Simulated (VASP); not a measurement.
# CsEuCl3 (Pm-3m) in VASP: a series of runs

The runs below take CsEuCl3 through single point, with PBEsol+U.

Program: VASP 6.6.1. These are calculated values, not measurements. Logs are shortened: lines on timing, memory, paths and dates and some standing lists are left out, and cuts for length are marked.

### 1 The cell of the first run

Symmetry: Pm-3m, No. 221, cubic system. Conventional cell: a = 5.633 Å, b = 5.633 Å, c = 5.633 Å, α = 90.00°, β = 90.00°, γ = 90.00°. Cs (site symmetry m-3m) has 12 Cl at 3.98 Å and 8 Eu at 4.88 Å within 5.2 Å. Within 3.7 Å of Eu (site symmetry m-3m) lie 6 Cl at 2.82 Å. Cl (site symmetry 4/mmm) has 2 Eu at 2.82 Å within 3.7 Å.

### 2 Single point, PBEsol+U, collinear spin, ferromagnetic start

INCAR reads:

```
SYSTEM = CsEuCl3
PREC     = Accurate       ! precision mode
ENCUT    = 600            ! plane-wave cutoff, eV
EDIFF    = 1E-6           ! SCF threshold, eV
ISMEAR   = -1             ! smearing method
SIGMA    = 0.1            ! smearing width, eV
LREAL    = .FALSE.        ! projectors in reciprocal space
LASPH    = .TRUE.         ! aspherical terms in the spheres
NELM     = 200            ! most SCF steps
ALGO     = Normal         ! electronic algorithm
ISIF     = 2              ! what is computed and relaxed
LWAVE    = .FALSE.        ! write WAVECAR
LCHARG   = .TRUE.         ! write CHGCAR
ISPIN    = 2              ! spin polarisation
MAGMOM   = 0 4.9 0 0 0    ! initial moments
LORBIT   = 11             ! projections on sites
LMAXMIX  = 6              ! l up to which the mixer works
LDAU     = .TRUE.         ! DFT+U
LDAUTYPE = 2            
LDAUL    = -1 3 -1        ! shell
LDAUU    = 0 4.5 0        ! U, eV
LDAUJ    = 0 0 0        
LDAUPRINT= 1            
GGA      = PS             ! functional
LELF     = .TRUE.         ! ELF
LVHAR    = .TRUE.       
NBANDS   = 36             ! bands
GGA_COMPAT= .FALSE.
```

KPOINTS reads:

```
regular mesh
0
G
  4 4 4
  0 0 0
```

POSCAR reads:

```
CsEuCl3
1.0
    5.6331400200      0.0000000000      0.0000000000
    0.0000000000      5.6331400200      0.0000000000
    0.0000000000      0.0000000000      5.6331400200
Cs Eu Cl
1 1 3
Direct
    0.0000000000      0.0000000000      0.0000000000
    0.5000000000      0.5000000000      0.5000000000
    0.5000000000      0.5000000000      0.0000000000
    0.0000000000      0.5000000000      0.5000000000
    0.5000000000      0.0000000000      0.5000000000
```

Potentials or basis: VASP PAW PBE potentials, release 64 (Cs_sv, Eu, Cl).

Launch:

```
$ cat potpaw_PBE.64/Cs_sv/POTCAR potpaw_PBE.64/Eu/POTCAR potpaw_PBE.64/Cl/POTCAR > POTCAR
$ mpirun -np 1 vasp_std > vasp.out
```

OUTCAR:

```text
SYSTEM = CsEuCl3
   PREC = Accurate
   ENCUT = 600
   EDIFF = 1E-6
   ISMEAR = -1
   LREAL = .FALSE.
   LASPH = .TRUE.
   NELM = 200
   ISIF = 2
   ISPIN = 2
   LORBIT = 11
   GGA = PS

 ion  position               nearest neighbor table
   1  0.000  0.000  0.000-
   2  0.500  0.500  0.500-   3 2.82   4 2.82   5 2.82   3 2.82   5 2.82   4 2.82
   3  0.500  0.500  0.000-   2 2.82   2 2.82
   4  0.000  0.500  0.500-   2 2.82   2 2.82
   5  0.500  0.000  0.500-   2 2.82   2 2.82

  LATTYP: Found a simple cubic cell.
 ALAT       =     5.6331400200

  Lattice vectors:

 A1 = (   5.6331400200,   0.0000000000,   0.0000000000)
 A2 = (   0.0000000000,   5.6331400200,   0.0000000000)
 A3 = (   0.0000000000,   0.0000000000,   5.6331400200)

Analysis of symmetry for initial positions (statically):
=====================================================================
 Subroutine PRICEL returns:
 Original cell was already a primitive cell.

 Routine SETGRP: Setting up the symmetry group for a
 simple cubic supercell.

 Subroutine GETGRP returns: Found 48 space group operations
 (whereof 48 operations were pure point group operations)
 out of a pool of 48 trial point group operations.

The static configuration has the point symmetry O_h .

Analysis of symmetry for dynamics (positions and initial velocities):
=====================================================================
 Subroutine PRICEL returns:
 Original cell was already a primitive cell.

 Routine SETGRP: Setting up the symmetry group for a
 simple cubic supercell.

 Subroutine GETGRP returns: Found 48 space group operations
 (whereof 48 operations were pure point group operations)
 out of a pool of 48 trial point group operations.

The dynamic configuration has the point symmetry O_h .

Analysis of structural, dynamic, and magnetic symmetry:
=====================================================================
 Subroutine PRICEL returns:
 Original cell was already a primitive cell.

 Routine SETGRP: Setting up the symmetry group for a
 simple cubic supercell.

 Subroutine GETGRP returns: Found 48 space group operations
 (whereof 48 operations were pure point group operations)
 out of a pool of 48 trial point group operations.

The overall configuration has the point symmetry O_h .

 Subroutine INISYM returns: Found 48 space group operations
 (whereof 48 operations are pure point group operations),
 and found     1 'primitive' translations

----------------------------------------------------------------------------------------
[... 134 lines left out ...]
  0.0001 -0.0000  0.9775  0.0000 -0.0000 -0.0000 -0.0000
  0.0000 -0.0000  0.0000  0.9776  0.0000 -0.0000 -0.0000
  0.0000 -0.0000 -0.0000  0.0000  0.9775  0.0000 -0.0001
 -0.0000 -0.0000 -0.0000 -0.0000  0.0000  0.9774 -0.0000
  0.0000  0.0000 -0.0000 -0.0000 -0.0001 -0.0000  0.9776

spin component  2

  0.0030  0.0000  0.0015 -0.0000 -0.0000  0.0000  0.0000
  0.0000  0.0000 -0.0000  0.0000 -0.0000  0.0000 -0.0000
  0.0015 -0.0000  0.0022 -0.0000 -0.0000 -0.0000 -0.0000
 -0.0000  0.0000 -0.0000  0.0041  0.0000  0.0000  0.0000
 -0.0000 -0.0000 -0.0000  0.0000  0.0022  0.0000 -0.0015
  0.0000  0.0000 -0.0000  0.0000  0.0000  0.0011  0.0000
  0.0000 -0.0000 -0.0000  0.0000 -0.0015  0.0000  0.0030

 occupancies and eigenvectors

  o =  0.0000  v =  0.0000  0.0000  0.0000  0.0000  0.0000  0.0000  0.0000 -0.0000  1.0000  0.0000 -0.0000 -0.0000 -0.0000  0.0000      0.0000  0.0000  0.0000  0.0000  0.0000  0.0000  0.0000  0.0000  0.0000  0.0000  0.0000  0.0000  0.0000  0.0000
  o =  0.0011  v =  0.0000  0.0000  0.0000  0.0000  0.0000  0.0000  0.0000  0.6124  0.0000 -0.7906 -0.0000 -0.0000 -0.0001 -0.0000      0.0000  0.0000  0.0000  0.0000  0.0000  0.0000  0.0000  0.0000  0.0000  0.0000  0.0000  0.0000  0.0000  0.0000
  o =  0.0011  v =  0.0000  0.0000  0.0000  0.0000  0.0000  0.0000  0.0000 -0.0001 -0.0000  0.0001  0.0000 -0.0063 -1.0000 -0.0049      0.0000  0.0000  0.0000  0.0000  0.0000  0.0000  0.0000  0.0000  0.0000  0.0000  0.0000  0.0000  0.0000  0.0000
  o =  0.0011  v =  0.0000  0.0000  0.0000  0.0000  0.0000  0.0000  0.0000  0.0000  0.0000 -0.0000  0.0000  0.7905 -0.0080  0.6124      0.0000  0.0000  0.0000  0.0000  0.0000  0.0000  0.0000  0.0000  0.0000  0.0000  0.0000  0.0000  0.0000  0.0000
  o =  0.0041  v =  0.0000  0.0000  0.0000  0.0000  0.0000  0.0000  0.0000  0.0000  0.0000  0.0000  1.0000  0.0002  0.0000 -0.0002      0.0000  0.0000  0.0000  0.0000  0.0000  0.0000  0.0000  0.0000  0.0000  0.0000  0.0000  0.0000  0.0000  0.0000
  o =  0.0041  v =  0.0000  0.0000  0.0000  0.0000  0.0000  0.0000  0.0000  0.7906 -0.0000  0.6124 -0.0000 -0.0001 -0.0000  0.0002      0.0000  0.0000  0.0000  0.0000  0.0000  0.0000  0.0000  0.0000  0.0000  0.0000  0.0000  0.0000  0.0000  0.0000
  o =  0.0041  v =  0.0000  0.0000  0.0000  0.0000  0.0000  0.0000  0.0000 -0.0002 -0.0000 -0.0001  0.0002 -0.6124 -0.0000  0.7906      0.0000  0.0000  0.0000  0.0000  0.0000  0.0000  0.0000  0.0000  0.0000  0.0000  0.0000  0.0000  0.0000  0.0000
  o =  0.9765  v =  0.0000  1.0000 -0.0000  0.0000 -0.0000 -0.0000  0.0000  0.0000  0.0000  0.0000  0.0000  0.0000  0.0000  0.0000      0.0000  0.0000  0.0000  0.0000  0.0000  0.0000  0.0000  0.0000  0.0000  0.0000  0.0000  0.0000  0.0000  0.0000
  o =  0.9774  v =  0.0000 -0.0000  0.0000 -0.0000 -0.0907 -0.9934 -0.0703  0.0000  0.0000  0.0000  0.0000  0.0000  0.0000  0.0000      0.0000  0.0000  0.0000  0.0000  0.0000  0.0000  0.0000  0.0000  0.0000  0.0000  0.0000  0.0000  0.0000  0.0000
  o =  0.9774  v =  0.0000  0.0000 -0.0000  0.0000  0.7853 -0.1148  0.6083  0.0000  0.0000  0.0000  0.0000  0.0000  0.0000  0.0000      0.0000  0.0000  0.0000  0.0000  0.0000  0.0000  0.0000  0.0000  0.0000  0.0000  0.0000  0.0000  0.0000  0.0000
  o =  0.9774  v = -0.6124  0.0000  0.7906  0.0000  0.0000 -0.0000  0.0000  0.0000  0.0000  0.0000  0.0000  0.0000  0.0000  0.0000      0.0000  0.0000  0.0000  0.0000  0.0000  0.0000  0.0000  0.0000  0.0000  0.0000  0.0000  0.0000  0.0000  0.0000
  o =  0.9776  v =  0.0000  0.0000  0.0000  0.3972  0.5620  0.0000 -0.7255  0.0000  0.0000  0.0000  0.0000  0.0000  0.0000  0.0000      0.0000  0.0000  0.0000  0.0000  0.0000  0.0000  0.0000  0.0000  0.0000  0.0000  0.0000  0.0000  0.0000  0.0000
  o =  0.9776  v =  0.0000  0.0000  0.0000 -0.9177  0.2432  0.0000 -0.3140  0.0000  0.0000  0.0000  0.0000  0.0000  0.0000  0.0000      0.0000  0.0000  0.0000  0.0000  0.0000  0.0000  0.0000  0.0000  0.0000  0.0000  0.0000  0.0000  0.0000  0.0000
  o =  0.9776  v = -0.7906 -0.0000 -0.6124 -0.0000 -0.0000  0.0000 -0.0000  0.0000  0.0000  0.0000  0.0000  0.0000  0.0000  0.0000      0.0000  0.0000  0.0000  0.0000  0.0000  0.0000  0.0000  0.0000  0.0000  0.0000  0.0000  0.0000  0.0000  0.0000

 number of electron      46.9999994 magnetization       7.0000408

 Free energy of the ion-electron system (eV)
  ---------------------------------------------------
  ext. energy  EPLUGINS =         0.00000000
  ---------------------------------------------------
  free energy    TOTEN  =       -29.26797626 eV

  energy without entropy =      -29.26793100  energy(sigma->0) =      -29.26795363

 E-fermi :   2.8686     XC(G=0):  -7.9277

 val. band max:        1.7346773529   @ k =   0.0000   0.0000   0.0000
 cond. band min:       3.5748810544   @ k =   0.0000   0.0000   0.0000
 fundamental gap:      1.8402037015
 Fermi energy:         2.8686070570

 spin component 1

 k-point     1 :       0.0000    0.0000    0.0000
  band No.  band energies     occupation
      1     -38.1999      1.00000
      2     -20.5465      1.00000
      3     -17.2629      1.00000
      4     -17.2629      1.00000
      5     -17.2629      1.00000
      6     -13.8765      1.00000
[... 369 lines left out ...]
     34       6.5355      0.00000
     35       7.5401      0.00000
 Fermi energy:         2.8686070570

 spin component 2

 k-point     1 :       0.0000    0.0000    0.0000
  band No.  band energies     occupation
      1     -35.0806      1.00000
      2     -20.5461      1.00000
      3     -15.0479      1.00000
      4     -15.0479      1.00000
      5     -15.0479      1.00000
      6     -13.8737      1.00000
[... 369 lines left out ...]
     34       9.1957      0.00000
     35       9.8746      0.00000
 [bands above 35 left out]

------------------------ aborting loop because EDIFF is reached ----------------------------------------

  FORCE on cell =-STRESS in cart. coord.  units (eV):
  Direction    XX          YY          ZZ          XY          YZ          ZX
  --------------------------------------------------------------------------------------
  -------------------------------------------------------------------------------------
  Total       -0.6329294     -0.6329294     -0.6329294      0.0000000     -0.0000000     -0.0000000
  in kB       -5.6730191     -5.6730191     -5.6730191      0.0000000     -0.0000000     -0.0000000
  external PRESSURE =      -5.6730191 kB  Pullay stress =       0.0000000 kB

 VOLUME and BASIS-vectors are now :
 -----------------------------------------------------------------------------
  energy-cutoff  :      600.00
  volume of cell :      178.75
      direct lattice vectors                 reciprocal lattice vectors
     5.633140020  0.000000000  0.000000000     0.177520885  0.000000000  0.000000000
     0.000000000  5.633140020  0.000000000     0.000000000  0.177520885  0.000000000
     0.000000000  0.000000000  5.633140020     0.000000000  0.000000000  0.177520885

 POSITION                                       TOTAL-FORCE (eV/Angst)
 -----------------------------------------------------------------------------------
      0.00000      0.00000      0.00000         0.000000      0.000000      0.000000
      2.81657      2.81657      2.81657         0.000000      0.000000      0.000000
      2.81657      2.81657      0.00000         0.000000      0.000000      0.000000
      0.00000      2.81657      2.81657         0.000000      0.000000      0.000000
      2.81657      0.00000      2.81657         0.000000      0.000000      0.000000
 -----------------------------------------------------------------------------------
    total drift:                                0.000000     -0.000000     -0.000000

  FREE ENERGIE OF THE ION-ELECTRON SYSTEM (eV)
  ---------------------------------------------------
  free  energy   TOTEN  =       -29.2679762593 eV

  energy  without entropy=      -29.2679310005  energy(sigma->0) =      -29.26795363

 total charge

# of ion       s       p       d       f       tot
--------------------------------------------------
    1        1.839   4.699   0.012   0.000   6.550
    2        2.022   5.764   0.231   6.849  14.866
    3        1.581   3.539   0.000   0.000   5.120
    4        1.581   3.539   0.000   0.000   5.120
    5        1.581   3.539   0.000   0.000   5.120
--------------------------------------------------
tot          8.603  21.081   0.243   6.849  36.776

 magnetization (x)

# of ion       s       p       d       f       tot
--------------------------------------------------
    1        0.000   0.000   0.000   0.000   0.000
    2       -0.014  -0.106   0.032   6.819   6.731
    3       -0.001  -0.016   0.000   0.000  -0.018
    4       -0.001  -0.016   0.000   0.000  -0.018
    5       -0.001  -0.016   0.000   0.000  -0.018
--------------------------------------------------
tot         -0.018  -0.154   0.032   6.819   6.679
```

Wall time 4.6 min (1 thread of Intel Xeon Platinum 8375C at 2.90GHz (Ice Lake), shared host); peak memory 0.48 GiB.

What came out:

- Free energy: -29.2680 eV
- Pressure: -0.6 GPa
- Band gap on the k mesh: 1.84 eV
- Net moment: 7.00 μB per cell
- Site moments: Cs +0.00; Eu +6.73; Cl -0.02 μB
- Valence electrons inside the program's atomic spheres: Cs 6.55; Eu 14.87; Cl 5.12

Levels at points of the mesh, in eV from the valence-band top:
Spin up:
| k point | band 24 | band 25 | band 26 | band 27 | band 28 | band 29 | band 30 | band 31 |
| --- | --- | --- | --- | --- | --- | --- | --- | --- |
| (0.00, 0.00, 0.00) | -0.13 | 0.00 | 0.00 | 0.00 | 1.84 | 2.30 | 2.30 | 2.30 |
| (0.50, 0.00, 0.00) | -0.15 | -0.13 | -0.03 | -0.03 | 2.55 | 3.50 | 3.58 | 3.64 |
| (0.50, 0.50, 0.00) | -0.19 | -0.14 | -0.14 | -0.10 | 3.59 | 3.59 | 3.86 | 4.37 |
| (0.50, 0.50, 0.50) | -0.21 | -0.21 | -0.21 | -0.20 | 3.67 | 3.67 | 3.67 | 4.06 |
Spin down:
```tsv
k point	band 16	band 17	band 18	band 19	band 20	band 21	band 22	band 23	band 24	band 25
(0.00, 0.00, 0.00)	-3.50	-3.50	-3.23	-3.23	-3.23	1.92	2.78	2.78	2.78	3.27
(0.50, 0.00, 0.00)	-3.71	-3.71	-3.62	-3.32	-3.32	3.14	3.50	3.87	4.19	4.27
(0.50, 0.50, 0.00)	-3.80	-3.61	-3.61	-3.58	-3.08	4.09	4.14	4.14	4.63	4.85
(0.50, 0.50, 0.50)	-4.24	-4.24	-3.07	-3.07	-3.07	3.66	3.66	3.66	4.00	5.63
```

Eigenvalues of the final occupation matrices:
| site | spin | trace | eigenvalues |
| --- | --- | --- | --- |
| site 2 f | 1 | 6.84 | 0.98 0.98 0.98 0.98 0.98 0.98 0.98 |
| site 2 f | 2 | 0.02 | 0.00 0.00 0.00 0.00 0.00 0.00 0.00 |

Caveat: the PAW data sets were made with another functional, which shifts forces and pressure a little; spin-orbit coupling is left out, which moves the levels of the heavy elements; a cell with one magnetic atom can't hold antiferromagnetic order, which such compounds often take. The state reached can hang on the start; a lower one may exist.

### 3 Single point, PBEsol+U, collinear spin, ferromagnetic start

INCAR reads:

```
SYSTEM = CsEuCl3
PREC     = Accurate       ! precision mode
ENCUT    = 600            ! plane-wave cutoff, eV
EDIFF    = 1E-6           ! SCF threshold, eV
ISMEAR   = -1             ! smearing method
SIGMA    = 0.1            ! smearing width, eV
LREAL    = .False.        ! projectors in reciprocal space
LASPH    = .True.         ! aspherical terms in the spheres
NELM     = 200            ! most SCF steps
ALGO     = Normal         ! electronic algorithm
ISIF     = 2              ! what is computed and relaxed
LWAVE    = .False.        ! write WAVECAR
LCHARG   = .False.        ! write CHGCAR
ISPIN    = 2              ! spin polarisation
MAGMOM   = 0 4.9 0 0 0    ! initial moments
LORBIT   = 11             ! projections on sites
LMAXMIX  = 6              ! l up to which the mixer works
LDAU     = .True.         ! DFT+U
LDAUTYPE = 2            
LDAUL    = -1 3 -1        ! shell
LDAUU    = 0 6 0          ! U, eV
LDAUJ    = 0 0 0        
LDAUPRINT= 1            
GGA      = PS             ! functional
NBANDS   = 36             ! bands
GGA_COMPAT= .False.
```

KPOINTS reads:

```
Automatic mesh
0
Gamma
  4 4 4
  0 0 0
```

POSCAR is that of step 2.

Potentials or basis: VASP PAW PBE potentials, release 64 (Cs_sv, Eu, Cl).

Launch:

```
$ cat potpaw_PBE.64/Cs_sv/POTCAR potpaw_PBE.64/Eu/POTCAR potpaw_PBE.64/Cl/POTCAR > POTCAR
$ mpirun -np 1 vasp_std > vasp.out
```

Run time: 3.5 min. Hardware: 1 thread of Intel Xeon Platinum 8375C at 2.90GHz (Ice Lake), shared host; peak memory 0.48 GiB.

Results (log left out):

```yaml
Free_energy: -29.1457 eV
Pressure: -0.5 GPa
Band_gap_on_the_k_mesh: 2.38 eV
Net_moment: 7.00 μB per cell
Site_moments: Cs +0.00; Eu +6.74; Cl -0.02 μB
Valence_electrons_inside_the_program's_atomic_spheres: Cs 6.55; Eu 14.88; Cl 5.12
```

Levels at points of the mesh, in eV from the valence-band top:
Spin up:
| k point | band 23 | band 24 | band 25 | band 26 | band 27 | band 28 | band 29 | band 30 | band 31 | band 32 |
| --- | --- | --- | --- | --- | --- | --- | --- | --- | --- | --- |
| (0.00, 0.00, 0.00) | -0.14 | -0.14 | 0.00 | 0.00 | 0.00 | 2.38 | 2.86 | 2.86 | 2.86 | 3.79 |
| (0.50, 0.00, 0.00) | -0.21 | -0.17 | -0.15 | -0.03 | -0.03 | 3.12 | 4.03 | 4.13 | 4.20 | 4.20 |
| (0.50, 0.50, 0.00) | -0.23 | -0.21 | -0.16 | -0.16 | -0.11 | 4.16 | 4.16 | 4.41 | 4.93 | 5.31 |
| (0.50, 0.50, 0.50) | -0.24 | -0.23 | -0.23 | -0.23 | -0.22 | 4.20 | 4.20 | 4.20 | 4.59 | 5.37 |
Spin down:
| k point | band 18 | band 19 | band 20 | band 21 | band 22 | band 23 |
| --- | --- | --- | --- | --- | --- | --- |
| (0.00, 0.00, 0.00) | -2.68 | -2.68 | -2.68 | 2.46 | 3.33 | 3.33 |
| (0.50, 0.00, 0.00) | -3.08 | -2.78 | -2.78 | 3.70 | 4.03 | 4.41 |
| (0.50, 0.50, 0.00) | -3.07 | -3.03 | -2.54 | 4.63 | 4.70 | 4.70 |
| (0.50, 0.50, 0.50) | -2.53 | -2.53 | -2.53 | 4.21 | 4.21 | 4.21 |

Eigenvalues of the final occupation matrices:
```csv
site,spin,trace,eigenvalues
site 2 f,1,6.86,0.98 0.98 0.98 0.98 0.98 0.98 0.98
site 2 f,2,0.01,0.00 0.00 0.00 0.00 0.00 0.00 0.00
```

Caveat: the PAW data sets were made with another functional, which shifts forces and pressure a little; spin-orbit coupling is left out, which moves the levels of the heavy elements; a cell with one magnetic atom can't hold antiferromagnetic order, which such compounds often take. The state reached can hang on the start; a lower one may exist.
